LDA puts the two Raman-active modes of a PtSe₂ monolayer at 181.3 and 208.8 cm⁻¹, within 2 cm⁻¹ of the measured positions of about 180 and 210. PBE falls short by 9.6 and 12.9 cm⁻¹, and adding the D3(BJ) dispersion term recovers less than a third of either miss.

**What was measured**

The measurements come from "Raman spectroscopy of monolayer to bulk PtSe2 exfoliated crystals" (2023, arXiv:2307.15520). Flakes of the 1T phase, from one layer to bulk, were lifted from a crystal with gold, placed on fused silica and excited at 514 nm.

| quantity, as the paper describes it | measured | unit | conditions | method | source |
| --- | --- | --- | --- | --- | --- |
| Raman mode: Eg, approximate position over 1 layer to bulk | ≈180 | cm⁻¹ | – | Raman spectroscopy, 514 nm | this paper |
| Raman mode: A1g, approximate position over 1 layer to bulk | ≈210 | cm⁻¹ | – | Raman spectroscopy, 514 nm | this paper |

Both numbers are rounded positions given with the mode assignment, not fits to one flake, and for that assignment the paper cites earlier work, part of it computational, so the round figures may owe something to it. The Eg peak moves up as flakes get thinner, so the monolayer stands at the top of the range of flakes; the text of the paper doesn't say whether that top lies at 180 or above it. Fitted positions by layer count are plotted in the paper and its supplement, though not given as numbers in the text, and would make a sharper test.

**Plan**

In Eg the two selenium planes slide against each other; in A1g they move apart and together. Platinum stays at rest in both, so the frequencies probe the stiffness of the layer's bonds. Harmonic frequencies from density-functional theory suit this, and for a three-atom cell they take minutes on one core. PBE usually gives long bonds and soft modes, D3(BJ) adds attraction, and LDA tends to bind too tightly. The three should therefore bracket the answer.

The model is a free-standing sheet. Neglecting the substrate looks harmless, since the paper found no noticeable difference between flakes on silica and on sapphire, which it ascribes to a film of water under the flakes on both; the effect of that film is not modelled here. The long-range field that splits polar modes is also left out, but by inversion symmetry it doesn't touch Eg or A1g.

**Runs**

VASP 6.6.1 first relaxes the atoms in a fixed cell, then displaces them by 0.015 Å each way (`IBRION = 6`, `NFREE = 2`, `POTIM = 0.015`). The tight `EDIFF` keeps noise out of the small forces. This is the PBE+D3(BJ) run.

Input:

```
=== INCAR.step1 ===
ALGO = Normal ; EDIFF = 1E-8
EDIFFG = -0.002 ; ENCUT = 600
GGA = PE ; IBRION = 2
ISIF = 2 ; ISMEAR = 0
IVDW = 12 ; LASPH = T
LATTICE_CONSTRAINTS = .TRUE. .TRUE. .FALSE. ; LCHARG = F
LREAL = F ; LWAVE = F
NELM = 80 ; NSW = 40
PREC = Accurate ; SIGMA = 0.03
=== INCAR.step2 ===
ALGO = Normal ; EDIFF = 1E-8
ENCUT = 600 ; GGA = PE
IBRION = 6 ; ISIF = 2
ISMEAR = 0 ; IVDW = 12
LASPH = T ; LATTICE_CONSTRAINTS = .TRUE. .TRUE. .FALSE.
LCHARG = F ; LREAL = F
LWAVE = F ; NELM = 80
NFREE = 2 ; NSW = 1
POTIM = 0.015 ; PREC = Accurate
SIGMA = 0.03
=== KPOINTS ===
k-points
0
Gamma
  9 9 1
=== POSCAR at the start ===
PtSe2
1.0
    3.7058339814     -0.0000000000      0.0000000000
   -1.8529169907      3.2093463664      0.0000000000
    0.0000000000      0.0000000000     20.5310000000
  Se              Pt
     2     1
Direct
     0.6666666699999979    0.3333333300000021    0.4354483204001734
     0.3333333300000021    0.6666666699999979    0.5645516795998266
     0.0000000000000000    1.0000000000000000    0.5000000000000000
=== PAW datasets ===
Se Pt (PBE set)
[the cell comes from an earlier relaxation]
```

Command:

```
cp INCAR.step1 INCAR
mpirun -np 1 vasp_std > vasp.out
cp CONTCAR POSCAR
cp INCAR.step2 INCAR
mpirun -np 1 vasp_std > vasp.out
```

What it prints ([...] marks what is left out):

```
--- OSZICAR ---
[last line of the first step]
   2 F= -.15183919E+02 E0= -.15183919E+02  d E =-.516107E-06
--- OUTCAR ---
 Subroutine INISYM returns: Found 12 space group operations
 Found     12 irreducible k-points:
   k-points           NKPTS =     12   k-points in BZ     NKDIM =     12   number of bands    NBANDS=     15
[...]
   1 f  =    6.769356 THz    42.533120 2PiTHz  225.801419 cm-1    27.995795 meV
   2 f  =    6.635295 THz    41.690788 2PiTHz  221.329615 cm-1    27.441362 meV
   3 f  =    6.635295 THz    41.690787 2PiTHz  221.329614 cm-1    27.441362 meV
   4 f  =    6.031866 THz    37.899331 2PiTHz  201.201388 cm-1    24.945782 meV
   5 f  =    5.187848 THz    32.596210 2PiTHz  173.047980 cm-1    21.455205 meV
   6 f  =    5.187848 THz    32.596210 2PiTHz  173.047980 cm-1    21.455205 meV
   7 f/i=    0.000622 THz     0.003908 2PiTHz    0.020746 cm-1     0.002572 meV
   8 f/i=    0.000683 THz     0.004289 2PiTHz    0.022769 cm-1     0.002823 meV
   9 f/i=    0.000683 THz     0.004289 2PiTHz    0.022769 cm-1     0.002823 meV
```

Time: 9.9 min of wall time (9.9 min of CPU time) on 1 MPI rank of AMD EPYC 9R45 (Zen 5), shared host; peak memory 0.52 GiB.

The degenerate pair in lines 5 and 6 is Eg and the single mode in line 4 is A1g. The last three lines are rigid translations, which lie near zero as they must. The top three modes are the polar ones. The paper sees them as one unresolved feature near 230 cm⁻¹, which offers no clean partner for any single line. LDA puts these modes at 230 and 234 cm⁻¹, nearer to it than either PBE run.

The PBE run drops the dispersion term and uses PBE's own cell.

The input, as changes against the previous one (- removed, + added):

```diff
-INCAR.step1: IVDW = 12
-INCAR.step2: IVDW = 12
-POSCAR: 3.70583 -0.00000 0.00000
-POSCAR: -1.85292 3.20935 0.00000
+POSCAR: 3.74768 0.00000 0.00000
+POSCAR: -1.87384 3.24559 0.00000
-POSCAR: 0.66667 0.33333 0.43545
-POSCAR: 0.33333 0.66667 0.56455
-POSCAR: 0.00000 1.00000 0.50000
+POSCAR: 0.66667 0.33333 0.43629
+POSCAR: 0.33333 0.66667 0.56371
+POSCAR: 0.00000 0.00000 0.50000
```

Launched with:

```
cp INCAR.step1 INCAR
mpirun -np 1 vasp_std > vasp.out
cp CONTCAR POSCAR
cp INCAR.step2 INCAR
mpirun -np 1 vasp_std > vasp.out
```

Output ([...] marks what is left out):

```
--- OSZICAR ---
[last line of the first step]
   1 F= -.14296027E+02 E0= -.14296027E+02  d E =-.142960E+02
--- OUTCAR ---
 Subroutine INISYM returns: Found 12 space group operations
 Found     12 irreducible k-points:
   k-points           NKPTS =     12   k-points in BZ     NKDIM =     12   number of bands    NBANDS=     15
[...]
   1 f  =    6.682805 THz    41.989304 2PiTHz  222.914391 cm-1    27.637850 meV
   2 f  =    6.434459 THz    40.428897 2PiTHz  214.630443 cm-1    26.610771 meV
   3 f  =    6.434459 THz    40.428897 2PiTHz  214.630443 cm-1    26.610771 meV
   4 f  =    5.907937 THz    37.120662 2PiTHz  197.067560 cm-1    24.433252 meV
   5 f  =    5.107487 THz    32.091289 2PiTHz  170.367435 cm-1    21.122860 meV
   6 f  =    5.107487 THz    32.091288 2PiTHz  170.367434 cm-1    21.122860 meV
   7 f/i=    0.000513 THz     0.003223 2PiTHz    0.017112 cm-1     0.002122 meV
   8 f/i=    0.001097 THz     0.006892 2PiTHz    0.036590 cm-1     0.004537 meV
   9 f/i=    0.001097 THz     0.006892 2PiTHz    0.036590 cm-1     0.004537 meV
```

The run used 9.1 min of wall time (9 min of CPU time) on 1 MPI rank of AMD EPYC 9R45 (Zen 5), shared host; peak memory 0.52 GiB.

**Comparison**

| quantity | unit | measured | PBE+D3(BJ): value, miss | LDA: value, miss | PBE: value, miss |
| --- | --- | --- | --- | --- | --- |
| Eg Raman mode | cm⁻¹ | ≈180 | 173.0, −7.0 | 181.3, +1.3 | 170.4, −9.6 |
| A1g Raman mode | cm⁻¹ | ≈210 | 201.2, −8.8 | 208.8, −1.2 | 197.1, −12.9 |
| CPU time of the runs behind the values | min |  | 9.9 (EPYC 9R45) | 9.3 (Xeon 6975P) | 9 (EPYC 9R45) |

**Where the misses come from**

The measurement can't easily absorb the PBE misses. Rounding to the nearest ten would allow 5 cm⁻¹, which covers none of the four misses, though more than half of each with D3(BJ), and the thickness trend offers Eg no relief. Laser heating, by the paper's own figure, shifts Eg by only about 0.005 cm⁻¹.

Temperature has the wrong sign too. At room temperature, anharmonicity typically lowers optical modes by 1 to 3 % (recalled), here roughly 2 to 6 cm⁻¹, so a correct harmonic frequency should lie above the measured one. That widens the PBE misses. It would also put LDA's A1g a few cm⁻¹ below 210 and remove the small excess of its Eg, but these shifts are comparable to the rounding, so they decide little for LDA. The paper states no sample temperature, so room temperature is an assumption here. Spin–orbit coupling is absent from all three runs; its effect on these modes is expected to be small, but that is untested here.

The likeliest cause left is bonding that is too soft in PBE, though this is reached by elimination and not shown directly. Both modes are low by similar fractions, 5 to 6 % in PBE and about 4 % with D3(BJ), which suggests a general softness rather than trouble with one motion.

The cell is only part of the story. The monolayer's in-plane length is 3.748 Å in PBE, 3.706 in PBE+D3(BJ) and 3.676 in LDA, with PBEsol (3.701) and r2SCAN+rVV10 (3.689) in between. Yet the larger contraction, from PBE to PBE+D3(BJ), raises Eg by only 2.7 cm⁻¹, while the smaller one, on to LDA, raises it by 8.3. The printed coordinates suggest why the first step is small: with D3(BJ) the layer thickens as it narrows, so the Pt–Se bond shortens by only about 0.5 %. The step to LDA shortens that bond more, from 2.52 to 2.49 Å, so geometry may account for much of the larger rise. Whether LDA is also stiffer at a given geometry stays open; PBE frequencies computed in the LDA geometry would tell.

The measured bulk lattice constant, 3.73 Å from memory, can't say which monolayer cell is right, because the bulk and the single layer need not share a cell: PBE+D3(BJ) gives 3.768 Å for the first and 3.706 Å for the second. That difference is probably overstated, since the same bulk relaxation pulls the layers together to 4.820 Å from the 5.062 Å of the database cell it started from.

**Verdict**

LDA reproduces both rounded positions, though a harmonic monolayer set against rounded values for flakes of mixed thickness, presumably at room temperature, can't confirm agreement to 1 cm⁻¹. PBE is too soft for both modes, and D3(BJ) doesn't cure it.

1 further measured value of the paper is not compared: no like quantity was computed, the conditions lie outside the computed range, the units could not be converted, or the value follows from others.
